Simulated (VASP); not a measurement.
# TlSn (P4/mmm) in VASP: a series of runs, part 2 of 2

VASP 6.6.1. Earlier steps stand in the parts before.

## 3. Single point, PBEsol (strain -0.030 along x and y, -0.030 along z)

Input file INCAR:

```
SYSTEM = TlSn
PREC = Accurate
ENCUT = 520
EDIFF = 1E-6
ISMEAR = 0
SIGMA = 0.15
LREAL = .False.
LASPH = .True.
NELM = 100
ALGO = Fast
ISIF = 2
LWAVE = .False.
LCHARG = .True.
GGA = PS
LELF = .True.
LVHAR = .True.
NBANDS = 20
```

Input file KPOINTS:

```
regular mesh
0
Gamma
  14 14 12
  0 0 0
```

Input file POSCAR:

```
TlSn
1.0
    3.5062879694      0.0000000000      0.0000000000
    0.0000000000      3.5062879694      0.0000000000
    0.0000000000      0.0000000000      4.2437500000
Tl Sn
1 1
Direct
    0.0000000000      0.0000000000      0.0000000000
    0.5000000000      0.5000000000      0.5000000000
```

Potentials or basis: VASP PAW PBE potentials, release 64 (Tl_d, Sn_d).

On the command line:

```
$ cat potpaw_PBE.64/Tl_d/POTCAR potpaw_PBE.64/Sn_d/POTCAR > POTCAR
$ mpirun -np 1 vasp_std > vasp.out
```

OUTCAR:

```text
SYSTEM = TlSn
   PREC = Accurate
   ENCUT = 520
   EDIFF = 1E-6
   ISMEAR = 0
   LREAL = .False.
   LASPH = .True.
   NELM = 100
   ISIF = 2
   GGA = PS

 ion  position               nearest neighbor table
   1  0.000  0.000  0.000-   2 3.26   2 3.26   2 3.26   2 3.26   2 3.26   2 3.26   2 3.26   2 3.26

   2  0.500  0.500  0.500-   1 3.26   1 3.26   1 3.26   1 3.26   1 3.26   1 3.26   1 3.26   1 3.26

  LATTYP: Found a simple tetragonal cell.
 ALAT       =     3.5062879694
 C/A-ratio  =     1.2103255742

  Lattice vectors:

 A1 = (   3.5062879694,   0.0000000000,   0.0000000000)
 A2 = (   0.0000000000,   3.5062879694,   0.0000000000)
 A3 = (   0.0000000000,   0.0000000000,   4.2437500000)

Analysis of symmetry for initial positions (statically):
=====================================================================
 Subroutine PRICEL returns:
 Original cell was already a primitive cell.

 Routine SETGRP: Setting up the symmetry group for a
 simple tetragonal supercell.

 Subroutine GETGRP returns: Found 16 space group operations
 (whereof 16 operations were pure point group operations)
 out of a pool of 16 trial point group operations.

The static configuration has the point symmetry D_4h.

Analysis of symmetry for dynamics (positions and initial velocities):
=====================================================================
 Subroutine PRICEL returns:
 Original cell was already a primitive cell.

 Routine SETGRP: Setting up the symmetry group for a
 simple tetragonal supercell.

 Subroutine GETGRP returns: Found 16 space group operations
 (whereof 16 operations were pure point group operations)
 out of a pool of 16 trial point group operations.

The dynamic configuration has the point symmetry D_4h.

 Subroutine INISYM returns: Found 16 space group operations
 (whereof 16 operations are pure point group operations),
 and found     1 'primitive' translations

----------------------------------------------------------------------------------------

                                     Primitive cell

  volume of cell :      52.1729

  direct lattice vectors                    reciprocal lattice vectors
     3.506287969  0.000000000  0.000000000     0.285201903  0.000000000  0.000000000
     0.000000000  3.506287969  0.000000000     0.000000000  0.285201903  0.000000000
     0.000000000  0.000000000  4.243750000     0.000000000  0.000000000  0.235640648

  length of vectors
     3.506287969  3.506287969  4.243750000     0.285201903  0.285201903  0.235640648

  position of ions in fractional coordinates (direct lattice)
     0.000000000  0.000000000  0.000000000
     0.500000000  0.500000000  0.500000000

  ion indices of the primitive-cell ions
   primitive index   ion index
                 1           1
                 2           2

----------------------------------------------------------------------------------------

 KPOINTS: regular mesh

Automatic generation of k-mesh.
 Grid dimensions read from file:
 generate k-points for:   14   14   12

 Generating k-lattice:

  Cartesian coordinates                     Fractional coordinates (reciprocal lattice)
     0.020371564  0.000000000  0.000000000     0.071428571  0.000000000  0.000000000
     0.000000000  0.020371564  0.000000000     0.000000000  0.071428571  0.000000000
     0.000000000  0.000000000  0.019636721     0.000000000  0.000000000  0.083333333

  Length of vectors
     0.020371564  0.020371564  0.019636721

  Shift w.r.t. Gamma in fractional coordinates (k-lattice)
     0.000000000  0.000000000  0.000000000

 Subroutine IBZKPT returns following result:
 ===========================================

 Found    252 irreducible k-points:

 Following reciprocal coordinates:
            Coordinates               Weight
  0.000000  0.000000  0.000000      1.000000
  0.071429  0.000000  0.000000      4.000000
  0.142857  0.000000  0.000000      4.000000
  0.214286  0.000000  0.000000      4.000000
  0.285714  0.000000  0.000000      4.000000
  0.357143  0.000000  0.000000      4.000000
[... 16 lines left out ...]
  0.285714  0.214286  0.000000      8.000000
  0.357143  0.214286  0.000000      8.000000
 [... further k-points ...]
   k-points           NKPTS =    252   k-points in BZ     NKDIM =    252   number of bands    NBANDS=     20
   number of dos      NEDOS =    301   number of ions     NIONS =      2
   total plane-waves  NPLWV =  25088
   dimension x,y,z NGX =    28 NGY =   28 NGZ =   32
   dimension x,y,z NGXF=    56 NGYF=   56 NGZF=   64
   ions per type =               1   1
   NGX,Y,Z   is equivalent  to a cutoff of  13.28, 13.28, 12.54 a.u.
   NGXF,Y,Z  is equivalent  to a cutoff of  26.55, 26.55, 25.07 a.u.
 SYSTEM =  TlSn
   PREC   = accura    normal or accurate (medium, high low for compatibility)
   ISTART =      0    job   : 0-new  1-cont  2-samecut
   ICHARG =      2    charge: 1-file 2-atom 10-const
   ISPIN  =      1    spin polarized calculation?
   LNONCOLLINEAR =      F non collinear calculations
   LSORBIT =      F    spin-orbit coupling
   LASPH  =      T    aspherical Exc in radial PAW
   ENCUT  =  520.0 eV  38.22 Ry    6.18 a.u.   6.52  6.52  7.89*2*pi/ulx,y,z
   NELM   =    100;   NELMIN=  2; NELMDL= -5     # of ELM steps
   EDIFF  = 0.1E-05   stopping-criterion for ELM
   LREAL  =      F    real-space projection
[... 7 lines left out ...]
   TEBEG  =    0.0;   TEEND  =   0.0 temperature during run
   PSTRESS=    0.0 pullay stress
   NELECT =      27.0000    total number of electrons
   NUPDOWN=      -1.0000    fix difference up-down
   EMIN   =  10.00;   EMAX   =-10.00  energy-range for DOS
   EFERMI =   0.00;   METHOD = LEGACY
   ISMEAR =     0;   SIGMA  =   0.15  broadening in eV -4-tet -1-fermi 0-gaus
   EFERMI_NEDOS =   21; number of points for ismear=-14 and -15
   IALGO  =     68    algorithm
   IMIX   =      4    mixing-type and parameters
     AMIX     =   0.40;   BMIX     =  1.00
     AMIX_MAG =   1.60;   BMIX_MAG =  1.00
  volume/ion in A,a.u.               =      26.09       176.04
  Fermi-wavevector in a.u.,A,eV,Ry     =   1.314360  2.483781 23.504650  1.727543
  Thomas-Fermi vector in A             =   2.444619
   LORBIT       =      0    0 simple, 1 ext, 2 COOP (PROOUT), +10 PAW based schemes
   GGA     = PS    functional components
   LHFCALC =     F    Hartree Fock is set to
   AEXX    =    0.0000 exact exchange contribution
   IVDW    =     0    specifies the selected vdW correction
   LEPSILON=     F    determine dielectric tensor
   LRPA    =     F    only Hartree local field effects (RPA)
 non-spin polarized calculation
 RMM-DIIS sequential band-by-band and
 Gauss-broadening in eV      SIGMA  =   0.15
  energy-cutoff  :      520.00
  volume of cell :       52.17
 maximum number of plane-waves:      1428
 NGX is ok and might be reduce to    28
   NGX = 13   NGY = 13   NGZ = 15

 number of electron      27.0000012 magnetization

 Free energy of the ion-electron system (eV)
  ---------------------------------------------------
  ext. energy  EPLUGINS =         0.00000000
  ---------------------------------------------------
  free energy    TOTEN  =        -6.78361475 eV

  energy without entropy =       -6.77388551  energy(sigma->0) =       -6.77875013

 E-fermi :   7.9447     XC(G=0): -10.7681

 val. band max:        7.9392734104   @ k =   0.5000   0.4286   0.5000
 cond. band min:       7.9453528298   @ k =   0.1429   0.1429   0.0000
 fundamental gap:      0.0060794193
 Fermi energy:         7.9446945200

 k-point     1 :       0.0000    0.0000    0.0000
  band No.  band energies     occupation
      1     -13.5766      2.00000
      2     -13.5333      2.00000
      3     -13.4896      2.00000
      4     -13.4896      2.00000
      5     -13.4710      2.00000
      6      -3.8157      2.00000
[... 12 lines left out ...]
     19      17.8867      0.00000
     20      17.8868      0.00000

 k-point     2 :       0.0714    0.0000    0.0000
  band No.  band energies     occupation
      1     -13.5730      2.00000
      2     -13.5316      2.00000
      3     -13.4913      2.00000
      4     -13.4893      2.00000
      5     -13.4725      2.00000
      6      -3.8025      2.00000
[... 498 lines left out ...]
 k-point    24 :       0.3571    0.2143    0.0000
  band No.  band energies     occupation
      1     -13.5167      2.00000
      2     -13.5118      2.00000
      3     -13.5096      2.00000
      4     -13.5001      2.00000
      5     -13.4716      2.00000
      6      -3.6065      2.00000
[... 12 lines left out ...]
     19      17.1982      0.00000
     20      17.7204      0.00000

 [... further k-points ...]

------------------------ aborting loop because EDIFF is reached ----------------------------------------

  FORCE on cell =-STRESS in cart. coord.  units (eV):
  Direction    XX          YY          ZZ          XY          YZ          ZX
  --------------------------------------------------------------------------------------
  -------------------------------------------------------------------------------------
  Total        0.7417177      0.7417177      1.0191200      0.0000000      0.0000000      0.0000000
  in kB       22.7774055     22.7774055     31.2961526      0.0000000      0.0000000      0.0000000
  external PRESSURE =      25.6169879 kB  Pullay stress =       0.0000000 kB

 VOLUME and BASIS-vectors are now :
 -----------------------------------------------------------------------------
  energy-cutoff  :      520.00
  volume of cell :       52.17
      direct lattice vectors                 reciprocal lattice vectors
     3.506287969  0.000000000  0.000000000     0.285201903  0.000000000  0.000000000
     0.000000000  3.506287969  0.000000000     0.000000000  0.285201903  0.000000000
     0.000000000  0.000000000  4.243750000     0.000000000  0.000000000  0.235640648

 POSITION                                       TOTAL-FORCE (eV/Angst)
 -----------------------------------------------------------------------------------
      0.00000      0.00000      0.00000         0.000000      0.000000      0.000000
      1.75314      1.75314      2.12188         0.000000      0.000000      0.000000
 -----------------------------------------------------------------------------------
    total drift:                                0.000000      0.000000      0.000000

  FREE ENERGIE OF THE ION-ELECTRON SYSTEM (eV)
  ---------------------------------------------------
  free  energy   TOTEN  =        -6.7836147459 eV

  energy  without entropy=       -6.7738855102  energy(sigma->0) =       -6.77875013
```

Wall time 2.5 min (1 thread of AMD EPYC 9R45 (Zen 5), shared host); peak memory 0.34 GiB.

Results:

| Item | Value |
| --- | --- |
| Free energy | -6.7836 eV |
| Pressure | 2.6 GPa |
| Band gap on the k mesh | zero (an odd number of electrons rules out a gap without spin polarisation) |

Levels at points of the mesh, in eV from the Fermi level:
| k point | band 10 | band 11 | band 12 | band 13 | band 14 | band 15 | band 16 | band 17 | band 18 | band 19 |
| --- | --- | --- | --- | --- | --- | --- | --- | --- | --- | --- |
| (0.00, 0.00, 0.00) | -11.27 | -11.12 | -2.58 | -1.85 | 1.64 | 1.64 | 5.38 | 6.22 | 9.50 | 9.94 |
| (0.50, 0.00, 0.00) | -11.33 | -7.97 | -7.42 | 1.50 | 1.69 | 2.00 | 2.49 | 4.65 | 6.20 | 7.24 |
| (0.50, 0.50, 0.00) | -11.07 | -5.12 | -4.61 | -3.55 | -3.55 | 2.55 | 4.55 | 4.55 | 4.70 | 7.61 |
| (0.00, 0.00, 0.50) | -11.27 | -9.03 | -8.54 | 3.76 | 3.76 | 4.19 | 4.96 | 5.19 | 5.19 | 6.59 |
| (0.50, 0.00, 0.50) | -11.21 | -6.19 | -5.80 | -4.27 | -4.00 | 4.81 | 7.38 | 7.52 | 7.71 | 9.83 |
| (0.50, 0.50, 0.50) | -11.07 | -4.92 | -3.86 | -1.12 | -1.12 | -0.38 | -0.38 | 0.15 | 0.33 | 14.73 |

Caveat: the cell differs from its parent crystal (strain -0.030 along x and y, -0.030 along z); the PAW data sets were made with another functional, which shifts forces and pressure a little; spin-orbit coupling is left out, which moves the levels of the heavy elements.

## 4. Single point, PBEsol (strain -0.030 along x and y, -0.015 along z)

Input file INCAR:

```
  ALGO = Fast
  EDIFF = 1E-6
  ENCUT = 520
  GGA = PS
  ISIF = 2
  ISMEAR = 0
  LASPH = True
  LCHARG = False
  LREAL = False
  LWAVE = False
  NBANDS = 20
  NELM = 60
  PREC = Accurate
  SIGMA = 0.15
```

Input file KPOINTS:

```
k-points
0
Gamma
  14 14 12
```

POSCAR: that of step 3 with these lines changed.

```diff
@@ -4,3 +4,3 @@
     0.0000000000      3.5062879694      0.0000000000
-    0.0000000000      0.0000000000      4.2437500000
+    0.0000000000      0.0000000000      4.3093750000
 Tl Sn
```

On the command line:

```
$ cat potpaw_PBE.64/Tl_d/POTCAR potpaw_PBE.64/Sn_d/POTCAR > POTCAR
$ mpirun -np 1 vasp_std > vasp.out
```

Wall time 2.2 min (1 thread of AMD EPYC 9R45 (Zen 5), shared host); peak memory 0.35 GiB.

It converged, with:

```
Free energy            : -6.7973 eV
Pressure               : 1.7 GPa
Band gap on the k mesh : zero (an odd number of electrons rules out a gap without spin polarisation)
```

Stress tensor (GPa, compression positive):
```
1.49 0.00 0.00
0.00 1.49 0.00
0.00 0.00 2.16
```

Levels at points of the mesh, in eV from the Fermi level:
```tsv
k point	band 10	band 11	band 12	band 13	band 14	band 15	band 16	band 17	band 18	band 19
(0.00, 0.00, 0.00)	-11.25	-11.01	-2.78	-1.95	1.75	1.75	5.42	6.26	9.35	9.77
(0.50, 0.00, 0.00)	-11.32	-7.89	-7.33	1.30	1.56	1.81	2.36	4.70	6.29	7.33
(0.50, 0.50, 0.00)	-11.06	-5.09	-4.54	-3.45	-3.45	2.46	4.37	4.37	4.58	7.46
(0.00, 0.00, 0.50)	-11.25	-9.01	-8.51	3.76	3.76	4.13	4.95	5.22	5.22	6.62
(0.50, 0.00, 0.50)	-11.20	-6.22	-5.80	-4.22	-3.93	4.84	7.41	7.48	7.72	9.82
(0.50, 0.50, 0.50)	-11.06	-4.91	-3.85	-1.13	-1.13	-0.36	-0.36	0.21	0.40	14.31
```

Caveat: the cell differs from its parent crystal (strain -0.030 along x and y, -0.015 along z); the PAW data sets were made with another functional, which shifts forces and pressure a little; spin-orbit coupling is left out, which moves the levels of the heavy elements.

## 5. Overview

| cell | further INCAR settings | gap on the mesh (eV) | pressure (GPa) |
| --- | --- | --- | --- |
| a = 3.723, b = 3.723, c = 4.506 Å, 2 atoms | ALGO = Fast; EDIFF = 1e-07; NBANDS = 20 | none | -4.3 |
| a = 3.506, b = 3.506, c = 4.244 Å, 2 atoms | ALGO = Fast; EDIFF = 1e-06; NBANDS = 20 | none | 2.6 |
| a = 3.506, b = 3.506, c = 4.309 Å, 2 atoms | ALGO = Fast; EDIFF = 1e-06; NBANDS = 20 | none | 1.7 |

Alike in all rows: task single point; level PBEsol; potentials or basis VASP PAW PBE potentials, release 64 (Tl_d, Sn_d); no spin polarisation; k mesh 14 × 14 × 12; cutoff (eV) 520; smearing gaussian 0.15 eV.

Caveats: the PAW data sets were made with another functional, which shifts forces and pressure a little; spin-orbit coupling is left out, which moves the levels of the heavy elements; the cell stands under tension (at least some runs).

Absolute energies hang on the potentials; compare differences alone.
